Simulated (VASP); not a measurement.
# LiVO2 (R-3m) in VASP: relaxation of shape and atoms at fixed volume with PBEsol

Aim: the relaxation of shape and atoms at fixed volume of LiVO2 with PBEsol.

Everything below comes from runs of VASP 6.6.1. Logs are shortened: lines on timing, memory, paths and dates and some standing lists are left out, and cuts for length are marked.

## 1. The cell of the first run

Symmetry: R-3m, No. 166, trigonal system. Conventional cell: a = 2.680 Å, b = 2.680 Å, c = 14.378 Å, α = 90.00°, β = 90.00°, γ = 120.00°. Within 2.7 Å of Li (site symmetry -3m) lie 6 O at 1.96 Å and 6 Li at 2.68 Å. Within 2.7 Å of V (site symmetry -3m) lie 6 O at 1.95 Å and 6 V at 2.68 Å. O (site symmetry 3m) has 3 V at 1.95 Å and 3 Li at 1.96 Å and 6 O at 2.68 Å within 2.7 Å.

## 2. Relaxation of shape and atoms at fixed volume, PBEsol (7.45 Å³/atom)

INCAR reads:

```
SYSTEM = LiVO2
PREC = Accurate ; ENCUT = 600
EDIFF = 1E-7 ; ISMEAR = 0
SIGMA = 0.1 ; LREAL = .FALSE.
LASPH = .TRUE. ; NELM = 60
ALGO = Normal ; ISIF = 4
LWAVE = .FALSE. ; LCHARG = .FALSE.
GGA = PS ; IBRION = 2
NSW = 50 ; EDIFFG = -0.01
```

KPOINTS reads:

```
Automatic mesh
0
G
  18 18 18
  0 0 0
```

POSCAR reads:

```
LiVO2
1.0
    1.3398493639      0.7735623910      4.7925941943
   -1.3398493639      0.7735623910      4.7925941943
    0.0000000000     -1.5471247819      4.7925941943
Li V O
1 1 2
Direct
    0.0000000000      0.0000000000      0.0000000000
    0.5000000000      0.5000000000      0.5000000000
    0.2491998781      0.2491998781      0.2491998781
    0.7508001219      0.7508001219      0.7508001219
```

Potentials or basis: VASP PAW PBE potentials, release 64 (Li_sv, V_sv, O).

Started as:

```
> cat potpaw_PBE.64/Li_sv/POTCAR potpaw_PBE.64/V_sv/POTCAR potpaw_PBE.64/O/POTCAR > POTCAR
> mpirun -np 1 vasp_std > vasp.out
```

OUTCAR:

```text
SYSTEM = LiVO2
   PREC = Accurate
   ENCUT = 600
   EDIFF = 1E-7
   ISMEAR = 0
   LREAL = .FALSE.
   LASPH = .TRUE.
   NELM = 60
   ISIF = 4
   GGA = PS
   IBRION = 2
   NSW = 50
   EDIFFG = -0.01

 ion  position               nearest neighbor table
   1  0.000  0.000  0.000-   4 1.96   4 1.96   3 1.96   3 1.96   4 1.96   3 1.96
   2  0.500  0.500  0.500-   3 1.95   3 1.95   4 1.95   4 1.95   3 1.95   4 1.95
   3  0.249  0.249  0.249-   2 1.95   2 1.95   2 1.95   1 1.96   1 1.96   1 1.96
   4  0.751  0.751  0.751-   2 1.95   2 1.95   2 1.95   1 1.96   1 1.96   1 1.96

  LATTYP: Found a trigonal (rhomboedric) cell.
 ALAT       =     5.0361249192
 COS(alpha) =     0.8584372612

  Lattice vectors:

 A1 = (   1.3398493639,   0.7735623910,   4.7925941943)
 A2 = (  -1.3398493639,   0.7735623910,   4.7925941943)
 A3 = (   0.0000000000,  -1.5471247819,   4.7925941943)

Analysis of symmetry for initial positions (statically):
=====================================================================
 Subroutine PRICEL returns:
 Original cell was already a primitive cell.

 Routine SETGRP: Setting up the symmetry group for a
 trigonal (rhombohedral) supercell.

 Subroutine GETGRP returns: Found 12 space group operations
 (whereof 12 operations were pure point group operations)
 out of a pool of 12 trial point group operations.

The static configuration has the point symmetry D_3d.

Analysis of symmetry for dynamics (positions and initial velocities):
=====================================================================
 Subroutine PRICEL returns:
 Original cell was already a primitive cell.

 Routine SETGRP: Setting up the symmetry group for a
 trigonal (rhombohedral) supercell.

 Subroutine GETGRP returns: Found 12 space group operations
 (whereof 12 operations were pure point group operations)
 out of a pool of 12 trial point group operations.

The dynamic configuration has the point symmetry D_3d.

 Subroutine INISYM returns: Found 12 space group operations
 (whereof 12 operations are pure point group operations),
 and found     1 'primitive' translations

----------------------------------------------------------------------------------------

                                     Primitive cell

  volume of cell :      29.8039

  direct lattice vectors                    reciprocal lattice vectors
     1.339849364  0.773562391  4.792594194     0.373176279  0.215453425  0.069551754
    -1.339849364  0.773562391  4.792594194    -0.373176279  0.215453425  0.069551754
[... 100 lines left out ...]
   NELECT =      28.0000    total number of electrons
   NUPDOWN=      -1.0000    fix difference up-down
   EMIN   =  10.00;   EMAX   =-10.00  energy-range for DOS
   EFERMI =   0.00;   METHOD = LEGACY
   ISMEAR =     0;   SIGMA  =   0.10  broadening in eV -4-tet -1-fermi 0-gaus
   EFERMI_NEDOS =   21; number of points for ismear=-14 and -15
   IALGO  =     38    algorithm
   IMIX   =      4    mixing-type and parameters
     AMIX     =   0.40;   BMIX     =  1.00
     AMIX_MAG =   1.60;   BMIX_MAG =  1.00
  volume/ion in A,a.u.               =       7.45        50.28
  Fermi-wavevector in a.u.,A,eV,Ry     =   1.603380  3.029949 34.978226  2.570827
  Thomas-Fermi vector in A             =   2.700052
   LORBIT       =      0    0 simple, 1 ext, 2 COOP (PROOUT), +10 PAW based schemes
   GGA     = PS    functional components
   LHFCALC =     F    Hartree Fock is set to
   AEXX    =    0.0000 exact exchange contribution
   IVDW    =     0    specifies the selected vdW correction
   LEPSILON=     F    determine dielectric tensor
   LRPA    =     F    only Hartree local field effects (RPA)
 conjugate gradient relaxation of ions
 non-spin polarized calculation
 Gauss-broadening in eV      SIGMA  =   0.10
  energy-cutoff  :      600.00
  volume of cell :       29.80
 maximum number of plane-waves:      1021
   NGX = 21   NGY = 21   NGZ = 21

--------------------------------------- Ionic step        1  -------------------------------------------

 number of electron      27.9999995 magnetization

 Free energy of the ion-electron system (eV)
  ---------------------------------------------------
  ext. energy  EPLUGINS =         0.00000000
  ---------------------------------------------------
  free energy    TOTEN  =       -31.07310028 eV

  energy without entropy =      -31.06328943  energy(sigma->0) =      -31.06819485

------------------------ aborting loop because EDIFF is reached ----------------------------------------

  FORCE on cell =-STRESS in cart. coord.  units (eV):
  Direction    XX          YY          ZZ          XY          YZ          ZX
  --------------------------------------------------------------------------------------
  -------------------------------------------------------------------------------------
  Total        3.9356353      3.9356353      3.9941472      0.0000000      0.0000000      0.0000000
  in kB      211.5690838    211.5690838    214.7145211      0.0000000      0.0000000      0.0000000
  external PRESSURE =     212.6175629 kB  Pullay stress =       0.0000000 kB
[... 139 lines left out ...]
--------------------------------------- Ionic step        5  -------------------------------------------

 number of electron      27.9999996 magnetization

 Free energy of the ion-electron system (eV)
  ---------------------------------------------------
  ext. energy  EPLUGINS =         0.00000000
  ---------------------------------------------------
  free energy    TOTEN  =       -31.08199520 eV

  energy without entropy =      -31.07185683  energy(sigma->0) =      -31.07692602

 E-fermi :   9.0872     XC(G=0): -12.8924

 val. band max:        9.0846869746   @ k =  -0.2778   0.5000   0.2778
 cond. band min:       9.0901331071   @ k =  -0.1667   0.3333   0.1111
 fundamental gap:      0.0054461325
 Fermi energy:         9.0871688409

 k-point     1 :       0.0000    0.0000    0.0000
  band No.  band energies     occupation
      1     -55.9496      2.00000
      2     -35.4207      2.00000
      3     -29.9580      2.00000
      4     -29.5937      2.00000
      5     -29.5937      2.00000
      6     -12.0641      2.00000
[... 481 lines left out ...]
      5     -29.6910      2.00000
      6     -11.2758      2.00000
[... 10 lines left out ...]
     17      11.9589      0.00000
     18      12.1182      0.00000

 [... further k-points ...]

------------------------ aborting loop because EDIFF is reached ----------------------------------------

  FORCE on cell =-STRESS in cart. coord.  units (eV):
  Direction    XX          YY          ZZ          XY          YZ          ZX
  --------------------------------------------------------------------------------------
  -------------------------------------------------------------------------------------
  Total        3.4629174      3.4629174      3.4048482      0.0000000      0.0000000      0.0000000
  in kB      186.1570491    186.1570491    183.0354049      0.0000000      0.0000000      0.0000000
  external PRESSURE =     185.1165010 kB  Pullay stress =       0.0000000 kB
[... 19 lines left out ...]
  FREE ENERGIE OF THE ION-ELECTRON SYSTEM (eV)
  ---------------------------------------------------
  free  energy   TOTEN  =       -31.0819951996 eV

  energy  without entropy=      -31.0718568327  energy(sigma->0) =      -31.07692602

 reached required accuracy - stopping structural energy minimisation
```

CONTCAR:

```text
LiVO2
   1.00000000000000
     1.3401368311506054    0.7737283603047613    4.7905383353590096
    -1.3401368311506054    0.7737283603047613    4.7905383353590096
     0.0000000000000000   -1.5474567205013190    4.7905383353576907
  Li              V               O
     1     1     2
Direct
     0.0000000000000000    0.0000000000000000    0.0000000000000000
     0.5000000000000000    0.5000000000000000    0.5000000000000000
     0.2505073888401089    0.2505073888401089    0.2505073888401079
     0.7494926111598911    0.7494926111598911    0.7494926111598921

  0.00000000E+00  0.00000000E+00  0.00000000E+00
  0.00000000E+00  0.00000000E+00  0.00000000E+00
  0.00000000E+00  0.00000000E+00  0.00000000E+00
  0.00000000E+00  0.00000000E+00  0.00000000E+00
```

Wall time 1.5 h (1 thread of Intel Xeon 8259CL, shared host); peak memory 0.57 GiB.

Results:

```yaml
Free_energy: -31.0820 eV
Energy_gained_by_relaxing: 2.2 meV/atom
Ionic_steps: 5
Pressure_after_relaxing: 18.5 GPa
Largest_force_after_relaxing: 0.008 eV/Å
Band_gap_on_the_k_mesh: zero (bands 14 and 15 overlap by 0.85 eV)
```

Forces in eV/Å, atoms in the order of the input:
```
Li   0.000  0.000  0.000
V    0.000  0.000  0.000
O    0.000  0.000 -0.008
O    0.000  0.000  0.008
```

The path:
| step | energy change (eV) | largest force (eV/Å) | pressure (GPa) | volume (Å³) |
| --- | --- | --- | --- | --- |
| 1 | 0.0000 | 0.4839 | 21.26 | 29.80 |
| 2 | -0.0082 | 0.1311 | 17.87 | 29.80 |
| 3 | -0.0088 | 0.0016 | 18.59 | 29.80 |
| 4 | -0.0088 | 0.0085 | 18.56 | 29.80 |
| 5 | -0.0089 | 0.0085 | 18.51 | 29.80 |

Final structure:
```cif
data_structure
_symmetry_space_group_name_H-M 'P 1'
_symmetry_Int_Tables_number 1
_cell_length_a 5.0343
_cell_length_b 5.0343
_cell_length_c 5.0343
_cell_angle_alpha 30.877
_cell_angle_beta 30.877
_cell_angle_gamma 30.877
_cell_volume 29.80
loop_
_atom_site_label
_atom_site_type_symbol
_atom_site_fract_x
_atom_site_fract_y
_atom_site_fract_z
_atom_site_occupancy
Li1 Li 0.00000 0.00000 0.00000 1
V1 V 0.50000 0.50000 0.50000 1
O1 O 0.25051 0.25051 0.25051 1
O2 O 0.74949 0.74949 0.74949 1
```

Caveat: the cutoff is under 1.25 times the usual one of these potentials, so pressure, stress and relaxed cells hold a basis-set (Pulay) error; the PAW data sets were made with another functional, which shifts forces and pressure a little; the run has no spin polarisation; semilocal functionals often make such compounds metallic where correlation or magnetic order opens a gap, which also shifts bond lengths. With open d or f shells a metallic result of PBEsol can be an artefact of self-interaction; +U or a hybrid may open a gap.
